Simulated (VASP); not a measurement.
# Sc3Hg (Pm-3m) in VASP: further runs, part 2 of 2

VASP 6.6.1.

## (5) Single point, PBEsol+D3(BJ)

This run uses another cell than the first one, of 23.92 Å³/atom, 1.075 times its volume.

Input file INCAR:

```
SYSTEM = Sc3Hg
PREC = Accurate
ENCUT = 520
EDIFF = 1E-6
ISMEAR = 1
SIGMA = 0.1
LREAL = .FALSE.
LASPH = .TRUE.
NELM = 100
ALGO = Normal
ISIF = 2
LWAVE = .FALSE.
LCHARG = .FALSE.
GGA = PS
IVDW = 12
NBANDS = 30
```

Input file KPOINTS:

```
Automatic mesh
0
G
  5 5 5
  0 0 0
```

Input file POSCAR:

```
Sc3Hg
1.0
    4.5735876239      0.0000000000      0.0000000000
    0.0000000000      4.5735876239      0.0000000000
    0.0000000000      0.0000000000      4.5735876239
Sc Hg
3 1
Direct
    0.0000000000      0.5000000000      0.5000000000
    0.5000000000      0.0000000000      0.5000000000
    0.5000000000      0.5000000000      0.0000000000
    0.0000000000      0.0000000000      0.0000000000
```

Potentials or basis: VASP PAW PBE potentials, release 64 (Sc_sv, Hg).

On the command line:

```bash
$ cat potpaw_PBE.64/Sc_sv/POTCAR potpaw_PBE.64/Hg/POTCAR > POTCAR
$ mpirun -np 1 vasp_std > vasp.out
```

OUTCAR:

```text
SYSTEM = Sc3Hg
   PREC = Accurate
   ENCUT = 520
   EDIFF = 1E-6
   ISMEAR = 1
   LREAL = .FALSE.
   LASPH = .TRUE.
   NELM = 100
   ISIF = 2
   GGA = PS
   IVDW = 12
 IVDW          = 12

 ion  position               nearest neighbor table
   1  0.000  0.500  0.500-   2 3.23   3 3.23   4 3.23   3 3.23   4 3.23   2 3.23   4 3.23   4 3.23
                             2 3.23   3 3.23   3 3.23   2 3.23
   2  0.500  0.000  0.500-   1 3.23   3 3.23   4 3.23   3 3.23   4 3.23   1 3.23   3 3.23   3 3.23
                             1 3.23   4 3.23   4 3.23   1 3.23
   3  0.500  0.500  0.000-   1 3.23   2 3.23   4 3.23   1 3.23   2 3.23   2 3.23   4 3.23   2 3.23
                             1 3.23   4 3.23   1 3.23   4 3.23
   4  0.000  0.000  0.000-   1 3.23   2 3.23   3 3.23   1 3.23   2 3.23   1 3.23   3 3.23   1 3.23
                             2 3.23   3 3.23   2 3.23   3 3.23

  LATTYP: Found a simple cubic cell.
 ALAT       =     4.5735876239

  Lattice vectors:

 A1 = (   4.5735876239,   0.0000000000,   0.0000000000)
 A2 = (   0.0000000000,   4.5735876239,   0.0000000000)
 A3 = (   0.0000000000,   0.0000000000,   4.5735876239)

Analysis of symmetry for initial positions (statically):
=====================================================================
 Subroutine PRICEL returns:
[... 165 lines left out ...]
 fundamental gap:      0.0349701613
 Fermi energy:         3.6770973325

 k-point     1 :       0.0000    0.0000    0.0000
  band No.  band energies     occupation
      1     -45.9782      2.00000
      2     -45.9113      2.00000
      3     -45.9113      2.00000
      4     -24.8020      2.00000
      5     -24.8020      2.00000
      6     -24.8020      2.00000
[... 319 lines left out ...]
     29       5.9457      0.00000
     30       5.9546      0.00000

------------------------ aborting loop because EDIFF is reached ----------------------------------------

 Edisp (eV)   -1.63889

 E8    (eV) :    -1.1518

  FORCE on cell =-STRESS in cart. coord.  units (eV):
  Direction    XX          YY          ZZ          XY          YZ          ZX
  --------------------------------------------------------------------------------------
  -------------------------------------------------------------------------------------
  Total      -5.52581    -5.52581    -5.52581    -0.00000    -0.00000    -0.00000
  in kB     -92.54132   -92.54132   -92.54132    -0.00000    -0.00000    -0.00000
  external pressure =      -92.54 kB  Pullay stress =        0.00 kB

 VOLUME and BASIS-vectors are now :
 -----------------------------------------------------------------------------
  energy-cutoff  :      520.00
  volume of cell :       95.67
      direct lattice vectors                 reciprocal lattice vectors
     4.573587624  0.000000000  0.000000000     0.218646735  0.000000000  0.000000000
     0.000000000  4.573587624  0.000000000     0.000000000  0.218646735  0.000000000
     0.000000000  0.000000000  4.573587624     0.000000000  0.000000000  0.218646735

 POSITION                                       TOTAL-FORCE (eV/Angst)
 -----------------------------------------------------------------------------------
      0.00000      2.28679      2.28679         0.000000      0.000000      0.000000
      2.28679      0.00000      2.28679         0.000000      0.000000      0.000000
      2.28679      2.28679      0.00000         0.000000      0.000000      0.000000
      0.00000      0.00000      0.00000         0.000000      0.000000      0.000000
 -----------------------------------------------------------------------------------
    total drift:                                0.000000      0.000000      0.000000

  FREE ENERGIE OF THE ION-ELECTRON SYSTEM (eV)
  ---------------------------------------------------
  free  energy   TOTEN  =       -22.9411574631 eV

  energy  without entropy=      -22.9420922005  energy(sigma->0) =      -22.94146904
```

OSZICAR:

```text
N       E                     dE             d eps       ncg     rms          rms(c)
DAV:   1     0.800034182991E+03    0.80003E+03   -0.20309E+04   608   0.157E+03
DAV:   2     0.557823684467E+02   -0.74425E+03   -0.73099E+03   760   0.636E+02
DAV:   3    -0.209615203094E+02   -0.76744E+02   -0.73694E+02  1006   0.234E+02
DAV:   4    -0.241026990337E+02   -0.31412E+01   -0.30712E+01   976   0.485E+01
DAV:   5    -0.241597173561E+02   -0.57018E-01   -0.56451E-01   992   0.763E+00    0.102E+01
DAV:   6    -0.215956447492E+02    0.25641E+01   -0.65645E+00   790   0.225E+01    0.331E+00
DAV:   7    -0.213257549349E+02    0.26989E+00   -0.11507E+00   816   0.853E+00    0.212E+00
DAV:   8    -0.213052604392E+02    0.20494E-01   -0.82566E-02   874   0.273E+00    0.334E-01
DAV:   9    -0.213021865894E+02    0.30738E-02   -0.17750E-02   840   0.108E+00    0.103E-01
DAV:  10    -0.213022832354E+02   -0.96646E-04   -0.15171E-03   912   0.393E-01    0.948E-02
DAV:  11    -0.213022701954E+02    0.13040E-04   -0.12918E-04   864   0.947E-02    0.278E-02
DAV:  12    -0.213022688635E+02    0.13319E-05   -0.42820E-05   896   0.593E-02    0.150E-02
DAV:  13    -0.213022685569E+02    0.30667E-06   -0.13734E-06   552   0.123E-02
   1 F= -.22941157E+02 E0= -.22941469E+02  d E =0.934737E-03
```

Wall time 25 s (1 thread of Intel Xeon 6975P-C, shared host); peak memory 0.22 GiB.

Results:

```yaml
Free_energy: -22.9412 eV
Pressure: -9.3 GPa
Dispersion_energy_per_atom: -0.410 eV
```

Caveat: the PAW data sets were made with another functional, which shifts forces and pressure a little; spin-orbit coupling is left out, which moves the levels of the heavy elements; pairwise dispersion overbinds metals, which lowers pressure and volume.

## (6) Single point, PBEsol+D3(BJ)

This run uses another cell than the first one, of 24.47 Å³/atom, 1.100 times its volume.

Input file INCAR:

```
SYSTEM = Sc3Hg
ALGO = Normal
EDIFF = 1E-6
ENCUT = 520
GGA = PS
ISIF = 2
ISMEAR = 1
IVDW = 12
LASPH = .True.
LCHARG = .False.
LREAL = .False.
LWAVE = .False.
NBANDS = 30
NELM = 60
PREC = Accurate
SIGMA = 0.1
```

Input file KPOINTS:

```
k-points
0
Gamma
  5 5 5
  0 0 0
```

Input file POSCAR:

```
Sc3Hg
1.0
    4.6087704498      0.0000000000      0.0000000000
    0.0000000000      4.6087704498      0.0000000000
    0.0000000000      0.0000000000      4.6087704498
Sc Hg
3 1
Direct
    0.0000000000      0.5000000000      0.5000000000
    0.5000000000      0.0000000000      0.5000000000
    0.5000000000      0.5000000000      0.0000000000
    0.0000000000      0.0000000000      0.0000000000
```

Potentials or basis: VASP PAW PBE potentials, release 64 (Sc_sv, Hg).

On the command line:

```bash
$ cat potpaw_PBE.64/Sc_sv/POTCAR potpaw_PBE.64/Hg/POTCAR > POTCAR
$ mpirun -np 1 vasp_std > vasp.out
```

OUTCAR:

```text
SYSTEM = Sc3Hg
   EDIFF = 1E-6
   ENCUT = 520
   GGA = PS
   ISIF = 2
   ISMEAR = 1
   IVDW = 12
   LASPH = .True.
   LREAL = .False.
   NELM = 60
   PREC = Accurate
 IVDW          = 12

 ion  position               nearest neighbor table
   1  0.000  0.500  0.500-   2 3.26   3 3.26   4 3.26   3 3.26   4 3.26   2 3.26   4 3.26   4 3.26
                             2 3.26   3 3.26   3 3.26   2 3.26
   2  0.500  0.000  0.500-   1 3.26   3 3.26   4 3.26   3 3.26   4 3.26   1 3.26   3 3.26   3 3.26
                             1 3.26   4 3.26   4 3.26   1 3.26
[... 522 lines left out ...]
  Direction    XX          YY          ZZ          XY          YZ          ZX
  --------------------------------------------------------------------------------------
  -------------------------------------------------------------------------------------
  Total      -6.17111    -6.17111    -6.17111     0.00000     0.00000     0.00000
  in kB    -100.99942  -100.99942  -100.99942     0.00000     0.00000     0.00000
  external pressure =     -101.00 kB  Pullay stress =        0.00 kB

 VOLUME and BASIS-vectors are now :
 -----------------------------------------------------------------------------
  energy-cutoff  :      520.00
  volume of cell :       97.89
      direct lattice vectors                 reciprocal lattice vectors
     4.608770450  0.000000000  0.000000000     0.216977611  0.000000000  0.000000000
     0.000000000  4.608770450  0.000000000     0.000000000  0.216977611  0.000000000
     0.000000000  0.000000000  4.608770450     0.000000000  0.000000000  0.216977611

 POSITION                                       TOTAL-FORCE (eV/Angst)
 -----------------------------------------------------------------------------------
      0.00000      2.30439      2.30439         0.000000      0.000000      0.000000
      2.30439      0.00000      2.30439         0.000000      0.000000      0.000000
      2.30439      2.30439      0.00000         0.000000      0.000000      0.000000
      0.00000      0.00000      0.00000         0.000000      0.000000      0.000000
 -----------------------------------------------------------------------------------
    total drift:                                0.000000      0.000000      0.000000

  FREE ENERGIE OF THE ION-ELECTRON SYSTEM (eV)
  ---------------------------------------------------
  free  energy   TOTEN  =       -22.8081571944 eV

  energy  without entropy=      -22.8093139204  energy(sigma->0) =      -22.80854277
```

OSZICAR:

```text
N       E                     dE             d eps       ncg     rms          rms(c)
DAV:   1     0.781926245816E+03    0.78193E+03   -0.20540E+04   608   0.156E+03
DAV:   2     0.527925949765E+02   -0.72913E+03   -0.71504E+03   752   0.635E+02
DAV:   3    -0.209795313373E+02   -0.73772E+02   -0.70590E+02  1034   0.231E+02
DAV:   4    -0.240654945087E+02   -0.30860E+01   -0.29772E+01   960   0.473E+01
DAV:   5    -0.241234366206E+02   -0.57942E-01   -0.57641E-01  1000   0.770E+00    0.100E+01
DAV:   6    -0.215004821418E+02    0.26230E+01   -0.68997E+00   784   0.226E+01    0.319E+00
DAV:   7    -0.212320728563E+02    0.26841E+00   -0.11308E+00   824   0.838E+00    0.214E+00
DAV:   8    -0.212106920638E+02    0.21381E-01   -0.72767E-02   896   0.251E+00    0.342E-01
DAV:   9    -0.212078611595E+02    0.28309E-02   -0.14107E-02   904   0.901E-01    0.106E-01
DAV:  10    -0.212079369971E+02   -0.75838E-04   -0.14269E-03   920   0.370E-01    0.992E-02
DAV:  11    -0.212079244084E+02    0.12589E-04   -0.16034E-04   840   0.985E-02    0.269E-02
DAV:  12    -0.212079229611E+02    0.14473E-05   -0.42946E-05   888   0.612E-02    0.108E-02
DAV:  13    -0.212079230838E+02   -0.12267E-06   -0.29144E-06   688   0.151E-02
   1 F= -.22808157E+02 E0= -.22808543E+02  d E =0.115673E-02
```

stdout:

```text
POSCAR found type information on POSCAR ScHg
 POSCAR found :  2 types and       4 ions
 scaLAPACK will be used
 -----------------------------------------------------------------------------
|                                                                             |
|                                                                             |
|     You enforced a specific xc type in the INCAR file but a different       |
|     I HOPE YOU KNOW WHAT YOU ARE DOING!                                     |
|                                                                             |
 -----------------------------------------------------------------------------

 LDA part: xc-table for (Slater+PW92), standard interpolation
 POSCAR, INCAR and KPOINTS ok, starting setup
 FFT: planning ... GRIDC
 FFT: planning ... GRID_SOFT
 FFT: planning ... GRID
 WAVECAR not read
 entering main loop
```

Wall time 20 s (1 thread of Intel Xeon 6975P-C, shared host); peak memory 0.22 GiB.

Results:

```
Free energy                : -22.8082 eV
Pressure                   : -10.1 GPa
Dispersion energy per atom : -0.400 eV
```

Caveat: the PAW data sets were made with another functional, which shifts forces and pressure a little; spin-orbit coupling is left out, which moves the levels of the heavy elements; pairwise dispersion overbinds metals, which lowers pressure and volume.

## (7) The runs side by side

```tsv
cell	gap on the mesh (eV)	pressure (GPa)
a = 4.465 Å, 4 atoms	none	-5.8
a = 4.502 Å, 4 atoms	none	-7.1
a = 4.538 Å, 4 atoms	none	-8.3
a = 4.574 Å, 4 atoms	none	-9.3
a = 4.609 Å, 4 atoms	none	-10.1
```

Alike in all rows: task single point; level PBEsol+D3(BJ); potentials or basis VASP PAW PBE potentials, release 64 (Sc_sv, Hg); no spin polarisation; k mesh 5 × 5 × 5; cutoff (eV) 520; smearing methfessel-paxton 0.1 eV.

Caveats: the PAW data sets were made with another functional, which shifts forces and pressure a little; spin-orbit coupling is left out, which moves the levels of the heavy elements; pairwise dispersion overbinds metals, which lowers pressure and volume.

Total energies depend on the potentials used, so only differences within one code and one set of settings carry meaning.
